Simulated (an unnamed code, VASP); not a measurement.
# MnS (Browneite): VASP beside the unnamed code

One calculation is typed for both programs; each brings its own data sets and cutoff. How far apart do they land? The cell is taken from a series of VASP runs on this material, whose earlier steps may have relaxed, scaled or displaced it; both programs get it as it stands.

Calculated with the unnamed code; plane waves, with VASP 6.6.1 beside it; relaxation of cell and atoms at PBEsol with D3(BJ) and relaxation of cell and atoms at LDA, DFT+U.

## (1) The starting structure

Symmetry: R3m, No. 160, trigonal system. The conventional cell has a = 3.834 Å, b = 3.834 Å, c = 8.756 Å, α = 90.00°, β = 90.00°, γ = 120.00°. Nearest to Mn lie 4 S at 2.22 to 2.32 Å. Nearest to S lie 4 Mn at 2.22 to 2.32 Å. Farther neighbours and most contacts between anions are not listed.

Structure file:

```cif
data_structure
_symmetry_space_group_name_H-M 'P 1'
_symmetry_Int_Tables_number 1
_cell_length_a 3.8340
_cell_length_b 3.8340
_cell_length_c 7.3262
_cell_angle_alpha 58.445
_cell_angle_beta 58.445
_cell_angle_gamma 60.000
_cell_volume 74.31
loop_
_atom_site_label
_atom_site_type_symbol
_atom_site_fract_x
_atom_site_fract_y
_atom_site_fract_z
_atom_site_occupancy
Mn1 Mn 0.00168 0.00168 0.99748 1
Mn2 Mn 0.00168 0.00168 0.49748 1
S3 S 0.74832 0.74832 0.37752 1
S4 S 0.74832 0.74832 0.87752 1
```

## (2) VASP: relaxation of cell and atoms, PBEsol with D3(BJ)

The relaxed volume is the usual yardstick between codes: its relative difference is about their pressure difference at one cell divided by the bulk modulus.

Lines of VASP's logs that name or quote its potential files are left out.

The input, INCAR:

```
SYSTEM = MnS
PREC = Accurate
ENCUT = 450
EDIFF = 1E-06
NELM = 100
ISMEAR = 0
SIGMA = 0.03
LREAL = .FALSE.
ALGO = Normal
GGA = PS
IVDW = 12
NBANDS = 27
ISPIN = 2
MAGMOM = 4 -4 0 0
LMAXMIX = 4
LORBIT = 11
LWAVE = .FALSE.
LCHARG = .FALSE.
KPAR = 4
IBRION = 2
NSW = 50
ISIF = 3
EDIFFG = -0.004
```

The input, POSCAR:

```
MnS
1.0
    0.0000000000      2.7110136190      2.7110136190
    2.7110136190      0.0000000000      2.7110136190
    5.1774890778      5.1774890778      0.2445381602
Mn S
2 2
Direct
    0.0016789012      0.0016789012      0.9974816483
    0.0016789012      0.0016789012      0.4974816483
    0.7483210988      0.7483210988      0.3775183517
    0.7483210988      0.7483210988      0.8775183517
```

The input, KPOINTS:

```
Automatic mesh
0
Gamma
6 6 6
0 0 0
```

The projector-augmented-wave data sets are Mn_pv and S (PBE family, release 64).

Run with:

```
> mpirun -np 4 vasp_std
```

Numbers of over 12 decimals in the logs are rounded to 6 here.

The program printed:

```text
[banner, memory and clock lines left out]
running    4 mpi-ranks, on    1 nodes
 distrk:  each k-point on    1 cores,    4 groups
 distr:  one band on    1 cores,    1 groups

 POSCAR found type information on POSCAR MnS
 POSCAR found :  2 types and       4 ions
|                                                                             |
|               ----> ADVICE to this user running VASP <----                  |
|                                                                             |
|     You enforced a specific xc type in the INCAR file but a different       |
|     [... a line on the potential file left out ...]
|     I HOPE YOU KNOW WHAT YOU ARE DOING!                                     |
|                                                                             |

 LDA part: xc-table for (Slater+PW92), standard interpolation
 POSCAR, INCAR and KPOINTS ok, starting setup
 FFT: planning ... GRIDC
 FFT: planning ... GRID_SOFT
 FFT: planning ... GRID
 WAVECAR not read
 entering main loop
       N       E                     dE             d eps       ncg     rms          rms(c)
DAV:   1     0.357026434885E+03    0.35703E+03   -0.19628E+04  3688   0.136E+03
DAV:   2    -0.499756252836E+01   -0.36202E+03   -0.35002E+03  3499   0.395E+02
DAV:   3    -0.320276773679E+02   -0.27030E+02   -0.26601E+02  3862   0.114E+02
DAV:   4    -0.327871193603E+02   -0.75944E+00   -0.75709E+00  4011   0.193E+01
DAV:   5    -0.328014554010E+02   -0.14336E-01   -0.14332E-01  4051   0.298E+00    0.180E+01
DAV:   6    -0.307254895025E+02    0.20760E+01   -0.26004E+01  3751   0.511E+01    0.157E+01
DAV:   7    -0.301186423990E+02    0.60685E+00   -0.63371E+00  3689   0.283E+01    0.904E+00
DAV:   8    -0.301620169419E+02   -0.43375E-01   -0.48639E-01  4245   0.375E+00    0.487E+00
DAV:   9    -0.301278610244E+02    0.34156E-01   -0.12393E-01  3961   0.356E+00    0.118E+00
DAV:  10    -0.301394407799E+02   -0.11580E-01   -0.39228E-02  3732   0.167E+00    0.334E-01
DAV:  11    -0.301396298769E+02   -0.18910E-03   -0.32629E-03  4203   0.325E-01    0.129E-01
DAV:  12    -0.301397077099E+02   -0.77833E-04   -0.40182E-04  3735   0.139E-01    0.105E-01
DAV:  13    -0.301397140839E+02   -0.63741E-05   -0.56732E-05  4284   0.606E-02    0.691E-02
DAV:  14    -0.301397256323E+02   -0.11548E-04   -0.25480E-05  3725   0.438E-02    0.214E-02
DAV:  15    -0.301397277797E+02   -0.21474E-05   -0.32562E-06  3349   0.119E-02    0.652E-03
DAV:  16    -0.301397276856E+02    0.94070E-07   -0.45704E-07  2007   0.625E-03
   1 F= -.31495738E+02 E0= -.31495738E+02  d E =-.314957E+02  mag=    -0.0000
[... from here on, the cycles between the ionic steps are left out ...]
   2 F= -.31495942E+02 E0= -.31495942E+02  d E =-.204140E-03  mag=     0.0000
   3 F= -.31495939E+02 E0= -.31495939E+02  d E =-.200771E-03  mag=     0.0000
   4 F= -.31495942E+02 E0= -.31495942E+02  d E =-.203604E-03  mag=    -0.0000
   5 F= -.31495942E+02 E0= -.31495942E+02  d E =-.204083E-03  mag=    -0.0000
   6 F= -.31495942E+02 E0= -.31495942E+02  d E =-.203884E-03  mag=     0.0000
   7 F= -.31495965E+02 E0= -.31495965E+02  d E =-.228070E-04  mag=     0.0000
   8 F= -.31496006E+02 E0= -.31496006E+02  d E =-.636817E-04  mag=     0.0000
   9 F= -.31495964E+02 E0= -.31495964E+02  d E =-.223304E-04  mag=    -0.0000
  10 F= -.31496010E+02 E0= -.31496010E+02  d E =-.682905E-04  mag=     0.0000
  11 F= -.31496024E+02 E0= -.31496024E+02  d E =-.137855E-04  mag=     0.0000
 ZBRENT: can't locate minimum, use default step
 trial-energy change:   -0.000014  1 .order   -0.000013   -0.000014   -0.000013
 step:   0.9517(harm=  3.3870)  dis= 0.00039  next Energy=   -31.496108 (dE=-0.976E-04)
 bond charge predicted
       N       E                     dE             d eps       ncg     rms          rms(c)
DAV:   1    -0.301342809603E+02   -0.31199E-03   -0.14776E-02  4184   0.163E+00    0.153E-01
DAV:   2    -0.301341557760E+02    0.12518E-03   -0.23107E-03  3648   0.451E-01    0.894E-02
DAV:   3    -0.301340781054E+02    0.77671E-04   -0.21088E-04  4134   0.150E-01    0.547E-02
DAV:   4    -0.301340525070E+02    0.25598E-04   -0.61855E-05  3796   0.583E-02    0.213E-02
DAV:   5    -0.301340509346E+02    0.15724E-05   -0.78987E-06  3936   0.203E-02    0.847E-03
DAV:   6    -0.301340507098E+02    0.22484E-06   -0.80685E-07  1950   0.895E-03
  12 F= -.31496035E+02 E0= -.31496035E+02  d E =-.250106E-04  mag=    -0.0000
 curvature:  -2.82 expect dE=-0.273E-04 dE for cont linesearch -0.678E-06
 trial: gam= 0.00000 g(F)=  0.131E-05 g(S)=  0.839E-05 ort =-0.758E-05 (trialstep = 0.381E+00)
 search vector abs. value=  0.969E-05
 reached required accuracy - stopping structural energy minimisation
```

OUTCAR, selected parts (step 2):

```text
ion  position               nearest neighbor table
   1  0.002  0.002  0.997-   3 2.22   4 2.32   4 2.32   4 2.32
   2  0.002  0.002  0.497-   4 2.22   3 2.32   3 2.32   3 2.32
   3  0.748  0.748  0.378-   1 2.22   2 2.32   2 2.32   2 2.32
   4  0.748  0.748  0.878-   2 2.22   1 2.32   1 2.32   1 2.32

  LATTYP: Found a trigonal (rhomboedric) cell.
 ALAT       =     6.2428675726
 COS(alpha) =     0.8114202075

 Subroutine GETGRP returns: Found  6 space group operations
 (whereof  6 operations were pure point group operations)

The static configuration has the point symmetry C_3v.

 Found     32 irreducible k-points:

   k-points           NKPTS =     32   k-points in BZ     NKDIM =     32   number of bands    NBANDS=     27

   dimension x,y,z NGX =    28 NGY =   28 NGZ =   54
   dimension x,y,z NGXF=    56 NGYF=   56 NGZF=  108

   ENCUT  =  450.0 eV  33.07 Ry    5.75 a.u.   6.63  6.63 12.67*2*pi/ulx,y,z

   NELECT =      38.0000    total number of electrons

 k-points in reciprocal lattice and weights: Automatic mesh
   0.00000000  0.00000000  0.00000000       0.005
   0.16666667  0.00000000 -0.00000000       0.028
   0.33333333  0.00000000 -0.00000000       0.028
   0.50000000  0.00000000 -0.00000000       0.014
   0.16666667  0.16666667 -0.00000000       0.028
   0.33333333  0.16666667 -0.00000000       0.056
   0.50000000  0.16666667 -0.00000000       0.056
  -0.33333333  0.16666667  0.00000000       0.056
  -0.16666667  0.16666667  0.00000000       0.028
[...]
0.00000000  0.00000000  0.50000000       0.005
   0.50000000  0.00000000  0.50000000       0.014

 Edisp (eV)   -1.36206

 average (electrostatic) potential at core
       1 -68.9161       2 -68.9161       3 -86.3021       4 -86.3021

 E-fermi :   5.7979

 spin component 1
 k-point     1 :       0.0000    0.0000    0.0000
  band No.  band energies     occupation
    ...
     15       3.3447      1.00000
     16       3.3447      1.00000
     17       4.8136      1.00000
     18       5.6811      1.00000
     19       5.6811      1.00000
     20       6.7762      0.00000
     21       6.7762      0.00000
     22       7.7995      0.00000
     23       8.5712      0.00000
     24       8.8216      0.00000
    ...

 k-point     2 :       0.1667    0.0000   -0.0000
  band No.  band energies     occupation
    ...
     15       3.2825      1.00000
     16       3.3223      1.00000
     17       4.5077      1.00000
     18       5.1220      1.00000
     19       5.4162      1.00000
     20       6.6415      0.00000
     21       6.6874      0.00000
     22       7.8159      0.00000
     23       8.4248      0.00000
     24       8.5506      0.00000
    ...

 k-point     3 :       0.3333    0.0000   -0.0000
  band No.  band energies     occupation
    ...
     15       3.1449      1.00000
     16       3.2899      1.00000
     17       3.9492      1.00000
     18       4.5991      1.00000
     19       4.9173      1.00000
     20       6.3365      0.00000
     21       6.6410      0.00000
     22       7.1382      0.00000
     23       7.8133      0.00000
     24       7.9548      0.00000
    ...

 k-point     4 :       0.5000    0.0000   -0.0000
  band No.  band energies     occupation
    ...
     15       3.2834      1.00000
     16       3.2981      1.00000
     17       3.4862      1.00000
     18       4.5595      1.00000
     19       4.6693      1.00000
     20       6.3234      0.00000
     21       6.6075      0.00000
     22       6.7306      0.00000
     23       7.5256      0.00000
     24       7.5670      0.00000
    ...

 k-point     5 :       0.1667    0.1667   -0.0000
  band No.  band energies     occupation
    ...
     15       3.2236      1.00000
     16       3.2883      1.00000
     17       4.6308      1.00000
     18       5.2206      1.00000
     19       5.3000      1.00000
     20       6.4575      0.00000
     21       6.9565      0.00000
     22       8.0687      0.00000
     23       8.1525      0.00000
     24       8.3023      0.00000
    ...

 k-point     6 :       0.3333    0.1667   -0.0000
  band No.  band energies     occupation
    ...
     15       3.1111      1.00000
     16       3.2818      1.00000
     17       4.2626      1.00000
     18       4.6655      1.00000
     19       5.0705      1.00000
     20       6.3501      0.00000
     21       6.6358      0.00000
     22       7.3911      0.00000
     23       7.7008      0.00000
     24       8.0815      0.00000
    ...

 Edisp (eV)   -1.36198

  Total       0.01398     0.01398     0.01398     0.00427    -0.00427    -0.00427
  in kB       0.30270     0.30270     0.30270     0.09243    -0.09243    -0.09243
  external pressure =        0.30 kB  Pullay stress =        0.00 kB

  energy-cutoff  :      450.00
  volume of cell :       73.98
      direct lattice vectors                 reciprocal lattice vectors
     0.000000000  2.711367778  2.711367778    -0.189186435  0.179631107  0.189186435
     2.711367778  0.000000000  2.711367778     0.179631107 -0.189186435  0.189186435
     5.162015220  5.162015220  0.260720336     0.099370882  0.099370882 -0.099370882

 POSITION                                       TOTAL-FORCE (eV/Angst)
 -----------------------------------------------------------------------------------
      5.15143      5.15143      0.27130        -0.001502     -0.001502      0.001502
      2.57042      2.57042      0.14094        -0.001502     -0.001502      0.001502
      3.97987      3.97987      4.15424         0.001502      0.001502     -0.001502
      6.56087      6.56087      4.28460         0.001502      0.001502     -0.001502
 -----------------------------------------------------------------------------------
    total drift:                                0.000958      0.000958     -0.001201

  FREE ENERGIE OF THE ION-ELECTRON SYSTEM (eV)
  ---------------------------------------------------
  free  energy   TOTEN  =       -31.4960352318 eV

  energy  without entropy=      -31.4960352317  energy(sigma->0) =      -31.49603523

 reached required accuracy - stopping structural energy minimisation

 total charge
# of ion       s       p       d       tot
------------------------------------------
    1        0.299   6.273   5.036  11.607
    2        0.299   6.273   5.036  11.607
    3        1.312   2.450   0.000   3.761
    4        1.312   2.450   0.000   3.761
--------------------------------------------------
tot          3.221  17.445  10.072  30.737

 magnetization (x)
# of ion       s       p       d       tot
------------------------------------------
    1        0.025   0.054   3.681   3.760
    2       -0.025  -0.054  -3.681  -3.760
    3       -0.005  -0.016   0.000  -0.021
    4        0.005   0.016   0.000   0.021
--------------------------------------------------
tot          0.000   0.000  -0.000  -0.000

[... 1 further part left out ...]
```

CONTCAR:

```
MnS
   1.00000000000000
     0.0000000000000000    2.7113677778208949    2.7113677778208949
     2.7113677778208949    0.0000000000000000    2.7113677778208949
     5.1620152200839557    5.1620152200839557    0.2607203355578345
  Mn              S
     2     2
Direct
     0.0021033892112252    0.0021033892112252    0.9968449162831674
     0.0021033892112252    0.0021033892112252    0.4968449162831676
     0.7478966107887749    0.7478966107887749    0.3781550837168324
     0.7478966107887749    0.7478966107887749    0.8781550837168326
```

The run keeps the 6 symmetry operations of its start, so it cannot find a distortion of lower symmetry.

[end of part 1 of 2]

[Lines on the potential files, build, host, timing and source positions are cut from VASP's logs without a mark.]

[Logs are printed without paths, hosts, clocks, repeated set-up lines and the standing remarks that a program may print on its own settings, such as how far it seeks lower states.]

[Hosts, paths, dates, database ids (printed as entryN), source tags and the programs' standing remarks are cut or masked in the printed files.]
